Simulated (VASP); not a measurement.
## Si: single point with LDA

The system is Si.

```
CELL_PARAMETERS angstrom
-1.62691 1.62691 1.32033
1.62691 -1.62691 1.32033
1.62691 1.62691 -1.32033
ATOMIC_POSITIONS crystal
Si 0.00000 0.00000 0.00000
```

```json
{
  "Program": "VASP 6.6.1",
  "Task": "single point",
  "Functional": "LDA",
  "Potentials or basis": "VASP PAW LDA potentials, release 64 (Si)",
  "Cutoff": "520 eV",
  "k mesh": "14 × 14 × 14",
  "Occupations": "fermi-dirac, width 0.1 eV",
  "Spin": "no spin polarisation"
}
```

```yaml
Pressure: -0.3 GPa
Band_gap_on_the_k_mesh: zero (band 2 reaches 20.21 eV, above the bottom of band 3 at 7.20 eV)
```

Stress tensor (GPa, compression positive):
```
 0.21  0.00  0.00
 0.00  0.21  0.00
 0.00  0.00 -1.20
```

Levels at points of the mesh, in eV from the Fermi level:
| k point | band 1 | band 2 | band 3 | band 4 | band 5 |
| --- | --- | --- | --- | --- | --- |
| (0.00, 0.00, 0.00) | -14.73 | 9.54 | 9.99 | 9.99 | 12.94 |
| (0.50, 0.00, 0.00) | -6.46 | -6.11 | 4.71 | 6.30 | 6.50 |
| (0.50, 0.50, 0.00) | -8.57 | -7.40 | 8.90 | 11.44 | 11.57 |
| (0.50, 0.50, 0.50) | -2.43 | -2.43 | -1.55 | 1.18 | 4.10 |

It took 24 s on 1 thread of AMD EPYC 7R43 64-Core Processor (Zen 3), on a shared host, peak memory 0.09 GiB.
